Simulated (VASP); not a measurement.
# MnIr3 (P6_3mc) in VASP: single point with PBEsol

Aim: the single point of MnIr3 with PBEsol.

All numbers are computed with VASP 6.6.1; they aren't measurements. Logs are shortened: lines on timing, memory, paths and dates and some standing lists are left out, and cuts for length are marked.

**1. The cell of the first run**

The structure is hexagonal, space group P6_3mc (No. 186). The conventional cell has a = 5.631 Å, b = 5.631 Å, c = 4.196 Å, α = 90.00°, β = 90.00°, γ = 120.00°. Within 3.3 Å of Mn (site symmetry 3m) lie 12 Ir at 2.53 to 2.82 Å. Ir (site symmetry m) has 4 Mn at 2.53 to 2.82 Å and 8 Ir at 2.68 to 2.90 Å within 3.3 Å.

**2. Single point, PBEsol, collinear spin, ferrimagnetic start (strained and its atoms moved)**

File INCAR:

```
  ALGO = Normal
  EDIFF = 1E-6
  ENCUT = 500
  GGA = PS
  GGA_COMPAT = F
  ISIF = 2
  ISMEAR = 0
  ISPIN = 2
  LASPH = T
  LCHARG = F
  LMAXMIX = 4
  LORBIT = 11
  LREAL = F
  LWAVE = F
  MAGMOM = 2.5 2.5 -0.15 -0.15 -0.15 -0.15 -0.15 -0.15
  NBANDS = 54
  NELM = 200
  PREC = Accurate
  SIGMA = 0.1
```

File KPOINTS:

```
k-points
0
Gamma
  6 6 8
```

File POSCAR:

```
MnIr3
1.0
    5.6311889575      0.0000000000      0.0000000000
   -2.8155944788      4.8767526907      0.0000000000
    0.0000000000      0.0000000000      4.1962669080
Mn Ir
2 6
Direct
    0.3333333333      0.6666666667      0.7711336942
    0.6666666667      0.3333333333      0.2711336942
    0.1716411623      0.3432823246      0.2429554353
    0.6567176754      0.8283588377      0.2429554353
    0.1716411623      0.8283588377      0.2429554353
    0.8283588377      0.6567176754      0.7429554353
    0.3432823246      0.1716411623      0.7429554353
    0.8283588377      0.1716411623      0.7429554353
```

Potentials or basis: VASP PAW PBE potentials, release 64 (Mn_pv, Ir).

Run with:

```console
cat potpaw_PBE.64/Mn_pv/POTCAR potpaw_PBE.64/Ir/POTCAR > POTCAR
mpirun -np 1 vasp_std > vasp.out
```

OUTCAR:

```text
EDIFF = 1E-6
   ENCUT = 500
   GGA = PS
   ISIF = 2
   ISMEAR = 0
   ISPIN = 2
   LASPH = T
   LORBIT = 11
   LREAL = F
   NELM = 200
   PREC = Accurate

 ion  position               nearest neighbor table
   1  0.333  0.667  0.771-   5 2.53   4 2.53   3 2.53   5 2.72   4 2.72   3 2.72   6 2.82   7 2.82
                             8 2.82   8 2.82   6 2.82   7 2.82
   2  0.667  0.333  0.271-   8 2.53   7 2.53   6 2.53   8 2.72   7 2.72   6 2.72   3 2.82   4 2.82
                             5 2.82   5 2.82   3 2.82   4 2.82
   3  0.172  0.343  0.243-   1 2.53   8 2.68   8 2.68   7 2.68   7 2.68   1 2.72   4 2.73   5 2.73
                             2 2.82   2 2.82   4 2.90   5 2.90
   4  0.657  0.828  0.243-   1 2.53   8 2.68   8 2.68   6 2.68   6 2.68   1 2.72   3 2.73   5 2.73
                             2 2.82   2 2.82   3 2.90   5 2.90
   5  0.172  0.828  0.243-   1 2.53   6 2.68   6 2.68   7 2.68   7 2.68   1 2.72   4 2.73   3 2.73
                             2 2.82   2 2.82   4 2.90   3 2.90
   6  0.828  0.657  0.743-   2 2.53   5 2.68   5 2.68   4 2.68   4 2.68   2 2.72   7 2.73   8 2.73
                             1 2.82   1 2.82   7 2.90   8 2.90
   7  0.343  0.172  0.743-   2 2.53   5 2.68   5 2.68   3 2.68   3 2.68   2 2.72   6 2.73   8 2.73
                             1 2.82   1 2.82   6 2.90   8 2.90
   8  0.828  0.172  0.743-   2 2.53   3 2.68   3 2.68   4 2.68   4 2.68   2 2.72   7 2.73   6 2.73
                             1 2.82   1 2.82   7 2.90   6 2.90

  LATTYP: Found a hexagonal cell.
 ALAT       =     5.6311889575
 C/A-ratio  =     0.7451831114

  Lattice vectors:

 A1 = (   5.6311889575,   0.0000000000,   0.0000000000)
 A2 = (  -2.8155944788,   4.8767526907,   0.0000000000)
 A3 = (   0.0000000000,   0.0000000000,   4.1962669080)

Analysis of symmetry for initial positions (statically):
=====================================================================
 Subroutine PRICEL returns:
 Original cell was already a primitive cell.

 Routine SETGRP: Setting up the symmetry group for a
 hexagonal supercell.

 Subroutine GETGRP returns: Found 12 space group operations
 (whereof  6 operations were pure point group operations)
 out of a pool of 24 trial point group operations.

The static configuration has the point symmetry C_3v.
 The point group associated with its full space group is C_6v.

Analysis of symmetry for dynamics (positions and initial velocities):
=====================================================================
 Subroutine PRICEL returns:
 Original cell was already a primitive cell.

 Routine SETGRP: Setting up the symmetry group for a
 hexagonal supercell.

 Subroutine GETGRP returns: Found 12 space group operations
 (whereof  6 operations were pure point group operations)
 out of a pool of 24 trial point group operations.

The dynamic configuration has the point symmetry C_3v.
 The point group associated with its full space group is C_6v.

Analysis of structural, dynamic, and magnetic symmetry:
=====================================================================
 Subroutine PRICEL returns:
 Original cell was already a primitive cell.

 Routine SETGRP: Setting up the symmetry group for a
 hexagonal supercell.

 Subroutine GETGRP returns: Found 12 space group operations
 (whereof  6 operations were pure point group operations)
 out of a pool of 24 trial point group operations.

The overall configuration has the point symmetry C_3v.
 The point group associated with its full space group is C_6v.

 Subroutine INISYM returns: Found 12 space group operations
 (whereof  6 operations are pure point group operations),
 and found     1 'primitive' translations

----------------------------------------------------------------------------------------

                                     Primitive cell

  volume of cell :     115.2375

  direct lattice vectors                    reciprocal lattice vectors
     5.631188958  0.000000000  0.000000000     0.177582391  0.102527241  0.000000000
    -2.815594479  4.876752691  0.000000000     0.000000000  0.205054483  0.000000000
     0.000000000  0.000000000  4.196266908     0.000000000  0.000000000  0.238307053

  length of vectors
     5.631188958  5.631188958  4.196266908     0.205054483  0.205054483  0.238307053

  position of ions in fractional coordinates (direct lattice)
     0.333333333  0.666666667  0.771133694
     0.666666667  0.333333333  0.271133694
     0.171641162  0.343282325  0.242955435
[... 80 lines left out ...]
   ISTART =      0    job   : 0-new  1-cont  2-samecut
   ICHARG =      2    charge: 1-file 2-atom 10-const
   ISPIN  =      2    spin polarized calculation?
   LNONCOLLINEAR =      F non collinear calculations
   LSORBIT =      F    spin-orbit coupling
   LASPH  =      T    aspherical Exc in radial PAW
   ENCUT  =  500.0 eV  36.75 Ry    6.06 a.u.  10.27 10.27  7.65*2*pi/ulx,y,z
   NELM   =    200;   NELMIN=  2; NELMDL= -5     # of ELM steps
   EDIFF  = 0.1E-05   stopping-criterion for ELM
   LREAL  =      F    real-space projection
   EDIFFG = 0.1E-04   stopping-criterion for IOM
   NSW    =      0    number of steps for IOM
   IBRION =     -1    ionic relax: 0-MD 1-quasi-New 2-CG
   NFREE  =      0    steps in history (QN), initial steepest desc. (CG)
   ISIF   =      2    stress and relaxation
   ISYM   =      2    0-nonsym 1-usesym 2-fastsym
   POTIM  = 0.5000    time-step for ionic-motion
   TEBEG  =    0.0;   TEEND  =   0.0 temperature during run
   PSTRESS=    0.0 pullay stress
   NELECT =      80.0000    total number of electrons
   NUPDOWN=      -1.0000    fix difference up-down
   EMIN   =  10.00;   EMAX   =-10.00  energy-range for DOS
   EFERMI =   0.00;   METHOD = LEGACY
   ISMEAR =     0;   SIGMA  =   0.10  broadening in eV -4-tet -1-fermi 0-gaus
   EFERMI_NEDOS =   21; number of points for ismear=-14 and -15
   IALGO  =     38    algorithm
   IMIX   =      4    mixing-type and parameters
     AMIX     =   0.40;   BMIX     =  1.00
     AMIX_MAG =   1.60;   BMIX_MAG =  1.00
  volume/ion in A,a.u.               =      14.40        97.21
  Fermi-wavevector in a.u.,A,eV,Ry     =   1.449573  2.739296 28.589415  2.101263
  Thomas-Fermi vector in A             =   2.567284
   LORBIT       =     11    0 simple, 1 ext, 2 COOP (PROOUT), +10 PAW based schemes
   GGA     = PS    functional components
   LHFCALC =     F    Hartree Fock is set to
   AEXX    =    0.0000 exact exchange contribution
   IVDW    =     0    specifies the selected vdW correction
   LEPSILON=     F    determine dielectric tensor
   LRPA    =     F    only Hartree local field effects (RPA)
 spin polarized calculation
 Gauss-broadening in eV      SIGMA  =   0.10
  energy-cutoff  :      500.00
  volume of cell :      115.24
 maximum number of plane-waves:      2964
 NGX is ok and might be reduce to    42
   NGX = 21   NGY = 21   NGZ = 15

 number of electron      80.0000005 magnetization       3.6144736

 Free energy of the ion-electron system (eV)
  ---------------------------------------------------
  ext. energy  EPLUGINS =         0.00000000
  ---------------------------------------------------
  free energy    TOTEN  =       -78.56878281 eV

  energy without entropy =      -78.53106648  energy(sigma->0) =      -78.54992464

 E-fermi :   9.0982     XC(G=0): -13.6193

 val. band max:        9.0952440247   @ k =   0.3333  -0.0000   0.0000
 cond. band min:       9.0988463208   @ k =   0.5000   0.0000   0.0000
 fundamental gap:      0.0036022960
 Fermi energy:         9.0982157150

 spin component 1

 k-point     1 :       0.0000    0.0000    0.0000
  band No.  band energies     occupation
      1     -40.2332      1.00000
      2     -40.2332      1.00000
      3     -40.2317      1.00000
      4     -40.2317      1.00000
      5     -40.1675      1.00000
      6     -40.1663      1.00000
[... 1309 lines left out ...]
     51      11.4403      0.00000
     52      11.8054      0.00000

 [... further k-points ...]

 spin component 2

 k-point     1 :       0.0000    0.0000    0.0000
  band No.  band energies     occupation
      1     -37.7716      1.00000
      2     -37.7700      1.00000
      3     -37.6218      1.00000
      4     -37.6218      1.00000
      5     -37.6199      1.00000
      6     -37.6199      1.00000
[... 1309 lines left out ...]
     51      11.8940      0.00000
     52      12.0412      0.00000

 [... further k-points ...]

 [bands above 52 left out]

------------------------ aborting loop because EDIFF is reached ----------------------------------------

  FORCE on cell =-STRESS in cart. coord.  units (eV):
  Direction    XX          YY          ZZ          XY          YZ          ZX
  --------------------------------------------------------------------------------------
  -------------------------------------------------------------------------------------
  Total      -16.4598855    -16.4598855     -4.6109788      0.0000000     -0.0000000      0.0000000
  in kB     -228.8460678   -228.8460678    -64.1076369      0.0000000     -0.0000000      0.0000000
  external PRESSURE =    -173.9332575 kB  Pullay stress =       0.0000000 kB

 VOLUME and BASIS-vectors are now :
 -----------------------------------------------------------------------------
  energy-cutoff  :      500.00
  volume of cell :      115.24
      direct lattice vectors                 reciprocal lattice vectors
     5.631188958  0.000000000  0.000000000     0.177582391  0.102527241  0.000000000
    -2.815594479  4.876752691  0.000000000     0.000000000  0.205054483  0.000000000
     0.000000000  0.000000000  4.196266908     0.000000000  0.000000000  0.238307053

 POSITION                                       TOTAL-FORCE (eV/Angst)
 -----------------------------------------------------------------------------------
     -0.00000      3.25117      3.23588         0.000000     -0.000000     -1.047771
      2.81559      1.62558      1.13775         0.000000      0.000000     -1.047771
     -0.00000      1.67410      1.01951         0.000000     -0.345268      0.349257
      1.36578      4.03970      1.01951         0.299011      0.172634      0.349257
     -1.36578      4.03970      1.01951        -0.299011      0.172634      0.349257
      2.81559      3.20265      3.11764        -0.000000      0.345268      0.349257
      1.44982      0.83705      3.11764        -0.299011     -0.172634      0.349257
      4.18137      0.83705      3.11764         0.299011     -0.172634      0.349257
 -----------------------------------------------------------------------------------
    total drift:                               -0.000002     -0.000003      0.001326

  FREE ENERGIE OF THE ION-ELECTRON SYSTEM (eV)
  ---------------------------------------------------
  free  energy   TOTEN  =       -78.5687828072 eV

  energy  without entropy=      -78.5310664767  energy(sigma->0) =      -78.54992464

 total charge

# of ion       s       p       d       tot
------------------------------------------
    1        0.327   6.319   5.033  11.680
    2        0.327   6.319   5.033  11.680
    3        0.671   0.680   6.910   8.261
    4        0.671   0.680   6.910   8.261
    5        0.671   0.680   6.910   8.261
    6        0.671   0.680   6.910   8.261
    7        0.671   0.680   6.910   8.261
    8        0.671   0.680   6.910   8.261
--------------------------------------------------
tot          4.682  16.717  51.527  72.926

 magnetization (x)

# of ion       s       p       d       tot
------------------------------------------
    1        0.012   0.020   2.351   2.383
    2        0.012   0.020   2.351   2.383
    3       -0.014  -0.026  -0.167  -0.207
    4       -0.014  -0.026  -0.167  -0.207
    5       -0.014  -0.026  -0.167  -0.207
    6       -0.014  -0.026  -0.167  -0.207
    7       -0.014  -0.026  -0.167  -0.207
    8       -0.014  -0.026  -0.167  -0.207
--------------------------------------------------
tot         -0.062  -0.115   3.700   3.523
```

Run time: 8.6 min. Hardware: 1 thread of Intel Xeon 6975P-C, shared host; peak memory 0.46 GiB.

What came out:

```yaml
Free_energy: -78.5688 eV
Pressure: -17.4 GPa
Largest_force: 1.048 eV/Å
Net_moment: 3.61 μB per cell
Site_moments: Mn +2.38; Ir -0.21 μB
Valence_electrons_inside_the_program's_atomic_spheres: Mn 11.68; Ir 8.26
```

Forces on the atoms (eV/Å):
```
Mn   0.000  0.000 -1.048
Mn   0.000  0.000 -1.048
Ir   0.000 -0.345  0.349
Ir   0.299  0.173  0.349
Ir  -0.299  0.173  0.349
Ir   0.000  0.345  0.349
Ir  -0.299 -0.173  0.349
Ir   0.299 -0.173  0.349
```

Levels at points of the mesh, in eV from the Fermi level:
Spin up:
| k point | band 39 | band 40 | band 41 | band 42 | band 43 | band 44 | band 45 | band 46 |
| --- | --- | --- | --- | --- | --- | --- | --- | --- |
| (0.00, 0.00, 0.00) | 0.10 | 0.10 | 0.45 | 0.45 | 0.49 | 0.50 | 0.82 | 0.82 |
| (0.50, 0.00, 0.00) | -1.04 | -0.96 | -0.58 | -0.02 | 0.00 | 0.60 | 0.79 | 0.81 |
| (0.00, 0.00, 0.50) | -0.21 | -0.21 | -0.21 | -0.21 | 0.18 | 0.18 | 0.18 | 0.18 |
| (0.50, 0.00, 0.50) | -0.49 | -0.49 | 0.02 | 0.02 | 0.04 | 0.04 | 0.51 | 0.51 |
Spin down:
| k point | band 36 | band 37 | band 38 | band 39 | band 40 | band 41 |
| --- | --- | --- | --- | --- | --- | --- |
| (0.00, 0.00, 0.00) | -0.35 | 0.41 | 0.56 | 1.06 | 1.08 | 1.08 |
| (0.50, 0.00, 0.00) | -0.61 | -0.37 | -0.26 | 0.32 | 0.57 | 0.58 |
| (0.00, 0.00, 0.50) | -0.54 | 0.28 | 0.28 | 0.67 | 0.67 | 0.67 |
| (0.50, 0.00, 0.50) | -1.11 | -0.69 | -0.69 | 0.23 | 0.23 | 1.01 |

Caveat: the cell differs from its parent crystal (strained and its atoms moved); the PAW data sets were made with another functional, which shifts forces and pressure a little; spin-orbit coupling is left out, which moves the levels of the heavy elements.
